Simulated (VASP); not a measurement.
System: TiO2 (Rutile), space group P4_2/mnm.

```
Ti O
1.0
     4.59220    0.00000    0.00000
     0.00000    4.59220    0.00000
     0.00000    0.00000    2.95740
Ti O
2 4
Direct
  0.50000 0.50000 0.50000
  0.00000 0.00000 0.00000
  0.80496 0.19504 0.50000
  0.69504 0.69504 0.00000
  0.19504 0.80496 0.50000
  0.30496 0.30496 0.00000
```

Level of theory: LDA, no spin polarisation; plane waves and PAW (Ti_sv, O), in VASP 6.6.1. Run with PAW datasets (Ti_sv, O), PAW release PBE 64, 12×12×18 k-mesh, ENCUT 520 eV, ISMEAR 0, SIGMA 0.01 eV.

Predict the Born effective charge.

Neutrality makes the Born charges add up to zero. The most electronegative element, O, alone carries negative charge. Symmetry leaves 2 kinds of site among the 6 atoms, and equivalent atoms share their principal values. Mean Born effective charge: Ti1 6.78, O3 -3.39 e.

Born effective charge (e), principal values of the symmetric part by kind of site:

| atom | atoms with these values | low | middle | high | mean |
| --- | --- | --- | --- | --- | --- |
| Ti1 | 2 | 5.28 | 7.32 | 7.76 | 6.78 |
| O3 | 4 | -4.94 | -3.88 | -1.36 | -3.39 |

In full for O3:

```
-3.15  1.79  0.00
 1.79 -3.15  0.00
 0.00  0.00 -3.88
```

The run (VASP, dielectric response, LDA, TiO2, 6 atoms, k-mesh 12×12×18, cutoff 520 eV) took 25 min on 4 MPI ranks of Intel Xeon 6975P-C (Granite Rapids), shared host.

[Lines on the potential files, build, host, timing and source positions are cut from VASP's logs without a mark.]

[Logs are printed without paths, hosts, clocks, repeated set-up lines and the standing remarks that a program may print on its own settings, such as how far it seeks lower states.]

[Hosts, paths, dates, database ids (printed as entryN), source tags and the programs' standing remarks are cut or masked in the printed files.]
